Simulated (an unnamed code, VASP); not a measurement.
# TiCl3 in two plane-wave programs, part 2 of 2

One calculation is typed for both programs; each brings its own data sets. How far apart do they land? The cell is taken from a series of runs on this material, whose earlier steps may have relaxed, scaled, displaced or heated it; both programs get it as it stands.

VASP 6.6.1 and the unnamed code.

So far. Step 4 (Differences): The forces differ by 9.9 meV/Å r.m.s., which is 4.4 % of the r.m.s. force of 0.226 eV/Å (both taken over all components).

## (5) the unnamed code: single point, LDA, pair 2

Level of this step: the unnamed code beside VASP: Kohn-Sham DFT, plane waves, LDA (unnamed code).

A single point takes one fixed geometry, so differences don't come from the geometry; what else differs is listed under the comparison.

The cell is taken from a series of runs on this material, whose earlier steps may have relaxed, scaled, displaced or heated it; both programs get it as it stands.

Input file input.yaml:

```yaml
crystal:
  lattice:
    - [6.1384767302, 0.0, 0.0]
    - [-3.0692383651, 5.3160767889, 0.0]
    - [0.0, 0.0, 17.8185151666]
  atoms:
    - { symbol: Cl, position: [0.9999984094, 0.6460576293, 0.5746874773] }
    - { symbol: Cl, position: [0.6460592199, 1.5906e-06, 0.5746874773] }
    - { symbol: Cl, position: [0.3539423707, 0.3539407801, 0.5746874773] }
    - { symbol: Ti, position: [0.3333333333, 0.6666666667, 0.5], spin: -0.6 }
    - { symbol: Ti, position: [0.6666666667, 0.3333333333, 0.5], spin: 0.6 }
    - { symbol: Cl, position: [0.3539423707, 1.5906e-06, 0.4253125227] }
    - { symbol: Cl, position: [0.9999984094, 0.3539407801, 0.4253125227] }
    - { symbol: Cl, position: [0.6460592199, 0.6460576293, 0.4253125227] }
magnetization:
  spin_polarized: true
kpoints:
  mp_grid: { grid: [6, 6, 1] }
scf:
  occupations: { method: fermi_dirac, width: 0.05 }
  n_extra_bands: 12
hamiltonian:
  xc: lda
  pseudopotentials: { kind: paw }
output:
  forces: true
  write_potential: true
  volumetric_format: []
  efg: { contact_densities: true }
  dos:
    projected: true
    de: 0.05
    e_range: [-30, 12]
    method: { smearing: { sigma: 0.15, scheme: gaussian } }
  eigenstates:
    kpoints:
      - [0.33333333, 0.33333333, 0.0]
      - [0.31666667, 0.31666667, 0.0]
      - [0.3, 0.3, 0.0]
      - [0.28333333, 0.28333333, 0.0]
      - [0.26666667, 0.26666667, 0.0]
      - [0.25, 0.25, 0.0]
      - [0.23333333, 0.23333333, 0.0]
      - [0.21666667, 0.21666667, 0.0]
      - [0.2, 0.2, 0.0]
      - [0.18333333, 0.18333333, 0.0]
      - [0.16666667, 0.16666667, 0.0]
      - [0.15, 0.15, 0.0]
      - [0.13333333, 0.13333333, 0.0]
      - [0.11666667, 0.11666667, 0.0]
      - [0.1, 0.1, 0.0]
      - [0.08333333, 0.08333333, 0.0]
      - [0.06666667, 0.06666667, 0.0]
      - [0.05, 0.05, 0.0]
      - [0.03333333, 0.03333333, 0.0]
      - [0.01666667, 0.01666667, 0.0]
      - [0.0, 0.0, 0.0]
      - [0.02777778, 0.0, 0.0]
      - [0.05555556, 0.0, 0.0]
      - [0.08333333, 0.0, 0.0]
      - [0.11111111, 0.0, 0.0]
      - [0.13888889, 0.0, 0.0]
      - [0.16666667, 0.0, 0.0]
      - [0.19444444, 0.0, 0.0]
      - [0.22222222, 0.0, 0.0]
      - [0.25, 0.0, 0.0]
      - [0.27777778, 0.0, 0.0]
      - [0.30555556, 0.0, 0.0]
      - [0.33333333, 0.0, 0.0]
      - [0.36111111, 0.0, 0.0]
      - [0.38888889, 0.0, 0.0]
      - [0.41666667, 0.0, 0.0]
      - [0.44444444, 0.0, 0.0]
      - [0.47222222, 0.0, 0.0]
      - [0.5, 0.0, 0.0]
      - [0.48333333, 0.03333333, 0.0]
      - [0.46666667, 0.06666667, 0.0]
      - [0.45, 0.1, 0.0]
      - [0.43333333, 0.13333333, 0.0]
      - [0.41666667, 0.16666667, 0.0]
      - [0.4, 0.2, 0.0]
      - [0.38333333, 0.23333333, 0.0]
      - [0.36666667, 0.26666667, 0.0]
      - [0.35, 0.3, 0.0]
    e_range: [-8.0, 4.0]
    unfold:
      supercell_matrix: [[1, 0, 0], [0, 1, 0], [0, 0, 1]]
      layers:
        axis: 3
        edges: [0.200827, 0.443984, 0.466327, 0.533673, 0.556015, 0.799172]
```

Launch:

```bash
dft run input.yaml --threads 2 --pin off --max-ram 6144MiB --backend cpu --events-out ev --progress --plain --runs-dir out
```

Numbers of over 12 decimals in the logs are rounded to 6 here.

The program printed:

```text
[...]
Crystal: 8 atoms, lattice volume = 581.465 Å³
Basis set: ecut = 420 eV, 11369 PW (Γ)
Bands: 45, of which v1, the nominal top of the filled ones, is band 33 counted from 1 (32 counted from 0)
Symmetry: 6 space group operations
[...]
k-points: 7 of 36 (time reversal used)
[...]
Starting moments: Σ|m| = 1.2 μB on 2 of 8 sites
[...]
k-point 0 ↑: bands = [... 29 lower, -5.0673, -4.8009, -4.8009, -1.8796, -1.8202, -1.8202, -1.6660, -1.4768, ... 8 higher]
  k-point 1 ↑: bands = [... 29 lower, -5.0761, -4.9985, -4.8654, -1.9565, -1.7796, -1.7571, -1.6316, -1.5032, ... 8 higher]
  k-point 2 ↑: bands = [... 29 lower, -5.1881, -4.9228, -4.8912, -2.0231, -1.9143, -1.7231, -1.5544, -1.4773, ... 8 higher]
  k-point 6 ↓: bands = [... 29 lower, -5.1313, -5.0009, -5.0008, -1.3354, -1.3354, -1.1200, -0.9940, -0.5904, ... 8 higher]
[key lines of the parts left out:]
SCF converged after 11 iterations
Magnetization: 1.9998 μB (33.9999 up, 32.0001 down)
Free energy (F): -11177.532444 eV
Fermi energy:    -1.809390 eV
```

Wall time 2.6 min (2 threads of Arm Neoverse V2, shared host); peak memory 1.6 GiB.

## (6) VASP: single point, LDA, pair 2

The same cell, functional (in two slightly different forms), mesh and smearing now go to VASP, with its own data sets.

Input file INCAR:

```
SYSTEM = TiCl3
PREC = Accurate
ENCUT = 400
EDIFF = 1E-06
NELM = 200
ISMEAR = -1
SIGMA = 0.05
LREAL = .FALSE.
ALGO = Normal
GGA = CA
NBANDS = 46
ISPIN = 2
MAGMOM = 0 0 0 0 0 0 0.75 0.75
LASPH = .TRUE.
LMAXMIX = 4
LORBIT = 11
LWAVE = .FALSE.
LCHARG = .FALSE.
ISIF = 2
GGA_COMPAT = .FALSE.
KPAR = 2
```

Input file POSCAR:

```
TiCl3
1.0
    6.1384767302      0.0000000000      0.0000000000
   -3.0692383651      5.3160767889      0.0000000000
    0.0000000000      0.0000000000     17.8185151666
Cl Ti
6 2
Direct
    0.9999984094      0.6460576293      0.5746874773
    0.6460592199      0.0000015906      0.5746874773
    0.3539423707      0.3539407801      0.5746874773
    0.3539423707      0.0000015906      0.4253125227
    0.9999984094      0.3539407801      0.4253125227
    0.6460592199      0.6460576293      0.4253125227
    0.3333333333      0.6666666667      0.5000000000
    0.6666666667      0.3333333333      0.5000000000
```

Input file KPOINTS:

```
Automatic mesh
0
Gamma
6 6 1
0 0 0
```

Potentials, in the order of the species: Cl and Ti_sv (LDA family, release 64).

Launch:

```bash
mpirun -np 2 vasp_std
```

The program printed:

```text
[banner, memory and clock lines left out]
running    2 mpi-ranks, on    1 nodes
[...]
LDA part: xc-table for (Slater(with rela. corr.)+CA(PZ))
 , standard interpolation
 POSCAR, INCAR and KPOINTS ok, starting setup
[...]
entering main loop
       N       E                     dE             d eps       ncg     rms          rms(c)
DAV:   1     0.571588429932E+03    0.57159E+03   -0.24881E+04  1512   0.937E+02
DAV:   2     0.439100574375E+02   -0.52768E+03   -0.51294E+03  1798   0.267E+02
DAV:   3    -0.417193473560E+02   -0.85629E+02   -0.84841E+02  1808   0.105E+02
DAV:   4    -0.476333761927E+02   -0.59140E+01   -0.58978E+01  2002   0.273E+01
[...]
DAV:  25    -0.432541487627E+02   -0.68250E-05   -0.22456E-07  1016   0.919E-04    0.192E-04
DAV:  26    -0.432541517276E+02   -0.29648E-05   -0.12707E-07  1028   0.722E-04    0.231E-04
DAV:  27    -0.432541519742E+02   -0.24667E-06   -0.16085E-08   890   0.394E-04
   1 F= -.43254152E+02 E0= -.43228991E+02  d E =-.503223E-01  mag=     1.9997
```

OUTCAR, selected parts (step 6):

```text
  Total       -3.5124377     -3.5124377      0.2985501      0.0000000      0.0000000      0.0000000
  in kB       -9.6782280     -9.6782280      0.8226298      0.0000000      0.0000000      0.0000000
  external PRESSURE =      -6.1779420 kB  Pullay stress =       0.0000000 kB

 POSITION                                       TOTAL-FORCE (eV/Angst)
 -----------------------------------------------------------------------------------
      4.15556      3.43449     10.24008         0.008839     -0.015310      0.066768
      3.96581      0.00001     10.24008        -0.017679      0.000000      0.066768
      1.08634      1.88158     10.24008         0.008839      0.015310      0.066768
      2.17266      0.00001      7.57844         0.017679      0.000000     -0.066768
      5.05214      1.88158      7.57844        -0.008839      0.015310     -0.066768
      1.98291      3.43449      7.57844        -0.008839     -0.015310     -0.066768
     -0.00000      3.54405      8.90926        -0.000000      0.000000      0.000000
      3.06924      1.77203      8.90926        -0.000000      0.000000      0.000000
 -----------------------------------------------------------------------------------
    total drift:                               -0.000000      0.000000     -0.000000

  FREE ENERGIE OF THE ION-ELECTRON SYSTEM (eV)
  ---------------------------------------------------
  free  energy   TOTEN  =       -43.2541519742 eV

  energy  without entropy=      -43.2038297083  energy(sigma->0) =      -43.22899084

 magnetization (x)
# of ion       s       p       d       tot
------------------------------------------
    1       -0.000  -0.004   0.000  -0.005
    2       -0.000  -0.004   0.000  -0.005
    3       -0.000  -0.004   0.000  -0.005
    4       -0.000  -0.004   0.000  -0.005
    5       -0.000  -0.004   0.000  -0.005
    6       -0.000  -0.004   0.000  -0.005
    7        0.008   0.007   0.811   0.826
    8        0.008   0.007   0.811   0.826
--------------------------------------------------
tot          0.014  -0.012   1.622   1.624

[... 3 further parts left out ...]
[key lines of the parts left out:]
E-fermi :  -2.3908
```

The magnetic state follows from one typed start and may not be the lowest.

## (7) Differences

What differs besides the data sets and the points named for the pairs above, as far as they apply: VASP starts from the moments at which the unnamed code ended; the cutoff is 420 eV in the unnamed code and 400 eV in VASP; site moments are counted in spheres of each program's own size. Total energies have different zeros and are not compared.

The two programs side by side:

```csv
quantity,unnamed code,VASP,difference
total moment (μB),2.00,2.00,0.00
moment on Ti7 (μB),0.75,0.83,-0.07
moment on Ti8 (μB),0.75,0.83,-0.07
```

Forces (eV/Å; atoms numbered as in POSCAR):

```csv
atom,"unnamed code x, y, z","VASP x, y, z"
Cl1,"0.017, -0.028, 0.045","0.009, -0.015, 0.067"
Cl2,"-0.033, 0.000, 0.045","-0.018, 0.000, 0.067"
Cl3,"0.016, 0.029, 0.045","0.009, 0.015, 0.067"
Cl4,"0.033, 0.000, -0.045","0.018, 0.000, -0.067"
Cl5,"-0.016, 0.029, -0.045","-0.009, 0.015, -0.067"
Cl6,"-0.017, -0.028, -0.045","-0.009, -0.015, -0.067"
Ti7,"0.000, 0.000, 0.000","0.000, 0.000, 0.000"
Ti8,"0.000, 0.000, 0.000","0.000, 0.000, 0.000"
```

The forces differ by 13 meV/Å r.m.s., which is 38.2 % of the r.m.s. force of 0.035 eV/Å (both taken over all components). Where the cell holds vacuum, a pressure given here is an average over it and none of the material.

## (8) the unnamed code: single point, LDA, pair 3

With cell and atoms fixed, the geometry can't cause a difference; cores, projectors, grids and the points listed under the comparison can.

The cell is taken from a series of runs on this material, whose earlier steps may have relaxed, scaled, displaced or heated it; both programs get it as it stands.

Input file input.yaml:

```yaml
crystal:
  lattice:
    - [6.1384767302, 0.0, 0.0]
    - [-3.0692383651, 5.3160767889, 0.0]
    - [0.0, 0.0, 17.8185151666]
  atoms:
    - { symbol: Cl, position: [0.9999984094, 0.6460576293, 0.5746874773] }
    - { symbol: Cl, position: [0.6460592199, 1.5906e-06, 0.5746874773] }
    - { symbol: Cl, position: [0.3539423707, 0.3539407801, 0.5746874773] }
    - { symbol: Ti, position: [0.3333333333, 0.6666666667, 0.5], spin: -0.6 }
    - { symbol: Ti, position: [0.6666666667, 0.3333333333, 0.5], spin: 0.6 }
    - { symbol: Cl, position: [0.3539423707, 1.5906e-06, 0.4253125227] }
    - { symbol: Cl, position: [0.9999984094, 0.3539407801, 0.4253125227] }
    - { symbol: Cl, position: [0.6460592199, 0.6460576293, 0.4253125227] }
magnetization:
  spin_polarized: true
kpoints:
  mp_grid: { grid: [6, 6, 1] }
scf:
  occupations: { method: fermi_dirac, width: 0.05 }
  n_extra_bands: 12
hamiltonian:
  xc: lda
  pseudopotentials: { kind: paw }
output:
  forces: true
  write_potential: true
  volumetric_format: []
  eigenstates:
    kpoints:
      - [0.2838818, -0.2621175, 0.0]
      - [0.3733966, -0.3068748, 0.0]
      - [0.4629113, -0.3516322, 0.0]
      - [-0.4475739, -0.3963896, 0.0]
      - [-0.3580591, -0.441147, 0.0]
      - [-0.2685443, -0.4859044, 0.0]
      - [-0.1790296, 0.4693382, 0.0]
      - [-0.0895148, 0.4245808, 0.0]
      - [0.0, 0.3798234, 0.0]
      - [0.0895148, 0.335066, 0.0]
      - [0.1790296, 0.2903087, 0.0]
      - [0.2685443, 0.2455513, 0.0]
      - [0.3580591, 0.2007939, 0.0]
      - [0.4475739, 0.1560365, 0.0]
      - [-0.4629113, 0.1112791, 0.0]
      - [-0.3733966, 0.0665217, 0.0]
      - [-0.2838818, 0.0217643, 0.0]
      - [0.2838818, -0.1845954, 0.0]
      - [0.3733966, -0.2293528, 0.0]
      - [0.4629113, -0.2741102, 0.0]
      - [-0.4475739, -0.3188676, 0.0]
      - [-0.3580591, -0.3636249, 0.0]
      - [-0.2685443, -0.4083823, 0.0]
      - [-0.1790296, -0.4531397, 0.0]
      - [-0.0895148, -0.4978971, 0.0]
      - [0.0, 0.4573455, 0.0]
      - [0.0895148, 0.4125881, 0.0]
      - [0.1790296, 0.3678307, 0.0]
      - [0.2685443, 0.3230733, 0.0]
      - [0.3580591, 0.278316, 0.0]
      - [0.4475739, 0.2335586, 0.0]
      - [-0.4629113, 0.1888012, 0.0]
      - [-0.3733966, 0.1440438, 0.0]
      - [-0.2838818, 0.0992864, 0.0]
      - [0.2838818, -0.1070733, 0.0]
      - [0.3733966, -0.1518307, 0.0]
      - [0.4629113, -0.1965881, 0.0]
      - [-0.4475739, -0.2413455, 0.0]
      - [-0.3580591, -0.2861029, 0.0]
      - [-0.2685443, -0.3308603, 0.0]
      - [-0.1790296, -0.3756176, 0.0]
      - [-0.0895148, -0.420375, 0.0]
      - [0.0, -0.4651324, 0.0]
      - [0.0895148, 0.4901102, 0.0]
      - [0.1790296, 0.4453528, 0.0]
      - [0.2685443, 0.4005954, 0.0]
      - [0.3580591, 0.355838, 0.0]
      - [0.4475739, 0.3110806, 0.0]
      - [-0.4629113, 0.2663232, 0.0]
      - [-0.3733966, 0.2215659, 0.0]
      - [-0.2838818, 0.1768085, 0.0]
      - [0.2838818, -0.0295512, 0.0]
      - [0.3733966, -0.0743086, 0.0]
      - [0.4629113, -0.119066, 0.0]
      - [-0.4475739, -0.1638234, 0.0]
      - [-0.3580591, -0.2085808, 0.0]
      - [-0.2685443, -0.2533382, 0.0]
      - [-0.1790296, -0.2980956, 0.0]
      - [-0.0895148, -0.342853, 0.0]
      - [0.0, -0.3876104, 0.0]
      - [0.0895148, -0.4323677, 0.0]
      - [0.1790296, -0.4771251, 0.0]
      - [0.2685443, 0.4781175, 0.0]
      - [0.3580591, 0.4333601, 0.0]
      - [0.4475739, 0.3886027, 0.0]
      - [-0.4629113, 0.3438453, 0.0]
      - [-0.3733966, 0.2990879, 0.0]
      - [-0.2838818, 0.2543305, 0.0]
      - [0.2838818, 0.0479708, 0.0]
      - [0.3733966, 0.0032134, 0.0]
      - [0.4629113, -0.041544, 0.0]
      - [-0.4475739, -0.0863013, 0.0]
      - [-0.3580591, -0.1310587, 0.0]
      - [-0.2685443, -0.1758161, 0.0]
      - [-0.1790296, -0.2205735, 0.0]
      - [-0.0895148, -0.2653309, 0.0]
      - [0.0, -0.3100883, 0.0]
      - [0.0895148, -0.3548457, 0.0]
      - [0.1790296, -0.3996031, 0.0]
      - [0.2685443, -0.4443604, 0.0]
      - [0.3580591, -0.4891178, 0.0]
      - [0.4475739, 0.4661248, 0.0]
      - [-0.4629113, 0.4213674, 0.0]
      - [-0.3733966, 0.37661, 0.0]
      - [-0.2838818, 0.3318526, 0.0]
      - [0.2838818, 0.1254929, 0.0]
      - [0.3733966, 0.0807355, 0.0]
      - [0.4629113, 0.0359781, 0.0]
      - [-0.4475739, -0.0087793, 0.0]
      - [-0.3580591, -0.0535367, 0.0]
      - [-0.2685443, -0.098294, 0.0]
      - [-0.1790296, -0.1430514, 0.0]
      - [-0.0895148, -0.1878088, 0.0]
      - [0.0, -0.2325662, 0.0]
      - [0.0895148, -0.2773236, 0.0]
      - [0.1790296, -0.322081, 0.0]
      - [0.2685443, -0.3668384, 0.0]
      - [0.3580591, -0.4115958, 0.0]
      - [0.4475739, -0.4563532, 0.0]
      - [-0.4629113, 0.4988895, 0.0]
      - [-0.3733966, 0.4541321, 0.0]
      - [-0.2838818, 0.4093747, 0.0]
      - [0.2838818, 0.203015, 0.0]
      - [0.3733966, 0.1582576, 0.0]
      - [0.4629113, 0.1135002, 0.0]
      - [-0.4475739, 0.0687428, 0.0]
      - [-0.3580591, 0.0239854, 0.0]
      - [-0.2685443, -0.020772, 0.0]
      - [-0.1790296, -0.0655294, 0.0]
      - [-0.0895148, -0.1102868, 0.0]
      - [0.0, -0.1550441, 0.0]
      - [0.0895148, -0.1998015, 0.0]
      - [0.1790296, -0.2445589, 0.0]
      - [0.2685443, -0.2893163, 0.0]
      - [0.3580591, -0.3340737, 0.0]
      - [0.4475739, -0.3788311, 0.0]
      - [-0.4629113, -0.4235885, 0.0]
      - [-0.3733966, -0.4683459, 0.0]
      - [-0.2838818, 0.4868968, 0.0]
      - [0.2838818, 0.280537, 0.0]
      - [0.3733966, 0.2357796, 0.0]
      - [0.4629113, 0.1910223, 0.0]
      - [-0.4475739, 0.1462649, 0.0]
      - [-0.3580591, 0.1015075, 0.0]
      - [-0.2685443, 0.0567501, 0.0]
      - [-0.1790296, 0.0119927, 0.0]
      - [-0.0895148, -0.0327647, 0.0]
      - [0.0, -0.0775221, 0.0]
      - [0.0895148, -0.1222795, 0.0]
      - [0.1790296, -0.1670368, 0.0]
      - [0.2685443, -0.2117942, 0.0]
      - [0.3580591, -0.2565516, 0.0]
      - [0.4475739, -0.301309, 0.0]
      - [-0.4629113, -0.3460664, 0.0]
      - [-0.3733966, -0.3908238, 0.0]
      - [-0.2838818, -0.4355812, 0.0]
      - [0.2838818, 0.3580591, 0.0]
      - [0.3733966, 0.3133017, 0.0]
      - [0.4629113, 0.2685443, 0.0]
      - [-0.4475739, 0.2237869, 0.0]
      - [-0.3580591, 0.1790296, 0.0]
      - [-0.2685443, 0.1342722, 0.0]
      - [-0.1790296, 0.0895148, 0.0]
      - [-0.0895148, 0.0447574, 0.0]
      - [0.0, 0.0, 0.0]
    e_range: [-3.0, 1.5]
    unfold:
      supercell_matrix: [[1, 0, 0], [0, 1, 0], [0, 0, 1]]
      layers:
        axis: 3
        edges: [0.200827, 0.443984, 0.466327, 0.533673, 0.556015, 0.799172]
```

Launch:

```bash
dft run input.yaml --threads 2 --pin off --max-ram 6144MiB --backend cpu --events-out ev --progress --plain --runs-dir out
```

The program printed:

```text
[...]
Crystal: 8 atoms, lattice volume = 581.465 Å³
Basis set: ecut = 420 eV, 11369 PW (Γ)
Bands: 45, of which v1, the nominal top of the filled ones, is band 33 counted from 1 (32 counted from 0)
Symmetry: 6 space group operations
[...]
k-points: 7 of 36 (time reversal used)
[...]
Starting moments: Σ|m| = 1.2 μB on 2 of 8 sites
[...]
k-point 0 ↑: bands = [... 29 lower, -5.0673, -4.8009, -4.8009, -1.8796, -1.8202, -1.8202, -1.6660, -1.4768, ... 8 higher]
  k-point 1 ↑: bands = [... 29 lower, -5.0761, -4.9985, -4.8654, -1.9565, -1.7796, -1.7571, -1.6316, -1.5032, ... 8 higher]
  k-point 2 ↑: bands = [... 29 lower, -5.1881, -4.9228, -4.8912, -2.0231, -1.9143, -1.7231, -1.5544, -1.4773, ... 8 higher]
  k-point 6 ↓: bands = [... 29 lower, -5.1313, -5.0009, -5.0008, -1.3354, -1.3354, -1.1200, -0.9940, -0.5904, ... 8 higher]
[key lines of the parts left out:]
SCF converged after 11 iterations
Magnetization: 1.9998 μB (33.9999 up, 32.0001 down)
Free energy (F): -11177.532444 eV
Fermi energy:    -1.809390 eV
```

Elapsed: 7.3 min, on 2 threads of Arm Neoverse V2, shared host; peak memory 3.7 GiB.

## (9) VASP: single point, LDA, pair 3

The same cell, functional (in two slightly different forms), mesh and smearing now go to VASP, with its own data sets.

INCAR is that of step 6.

POSCAR is that of step 6.

KPOINTS is that of step 6.

Launch:

```bash
mpirun -np 2 vasp_std
```

The program printed:

```text
[... set-up lines as in an earlier step ...]
 entering main loop
       N       E                     dE             d eps       ncg     rms          rms(c)
[... 27 cycles as in an earlier step ...]
   1 F= -.43254152E+02 E0= -.43228991E+02  d E =-.503223E-01  mag=     1.9997
```

Parts of OUTCAR (step 9):

```text
[... 7 parts as in an earlier step ...]

[... 1 further part left out ...]
[key lines of the parts left out:]
E-fermi :  -2.3908
```

## (10) Differences

Both answers:

```csv
quantity,unnamed code,VASP,difference
total moment (μB),2.00,2.00,0.00
moment on Ti7 (μB),0.75,0.83,-0.07
moment on Ti8 (μB),0.75,0.83,-0.07
```

Forces (eV/Å; atoms numbered as in POSCAR):

(Unchanged from step 7.)

The forces differ by 13 meV/Å r.m.s., which is 38.2 % of the r.m.s. force of 0.035 eV/Å (both taken over all components). Where the cell holds vacuum, a pressure given here is an average over it and none of the material.

## (11) Summary of results

| Item | Value |
| --- | --- |
| r.m.s. force difference (single point, LDA, pair 1) | 4.4 % of the r.m.s. force |
| r.m.s. force difference (single point, LDA, pair 2) | 13 meV/Å |
| r.m.s. force difference (single point, LDA, pair 3) | 13 meV/Å |

What this shows: The r.m.s. force difference is 4.4 % of the r.m.s. force (single point, LDA, pair 1), beyond the 3 % picked in this series as the mark of a large difference. What causes the difference of the single point, LDA, pair 2 pair stays open here. What causes the difference of the single point, LDA, pair 3 pair stays open here. Pairs 2 and 3 hold one cell, so they aren't independent. How closely two codes agree says nothing of how well the functional describes the real material.

[Lines on the potential files, build, host, timing and source positions are cut from VASP's logs without a mark.]

[Logs are printed without paths, hosts, clocks, repeated set-up lines and the standing remarks that a program may print on its own settings, such as how far it seeks lower states.]

[Hosts, paths, dates, database ids (printed as entryN), source tags and the programs' standing remarks are cut or masked in the printed files.]

[VASP runs that did not converge can be left out without a line of their own.]
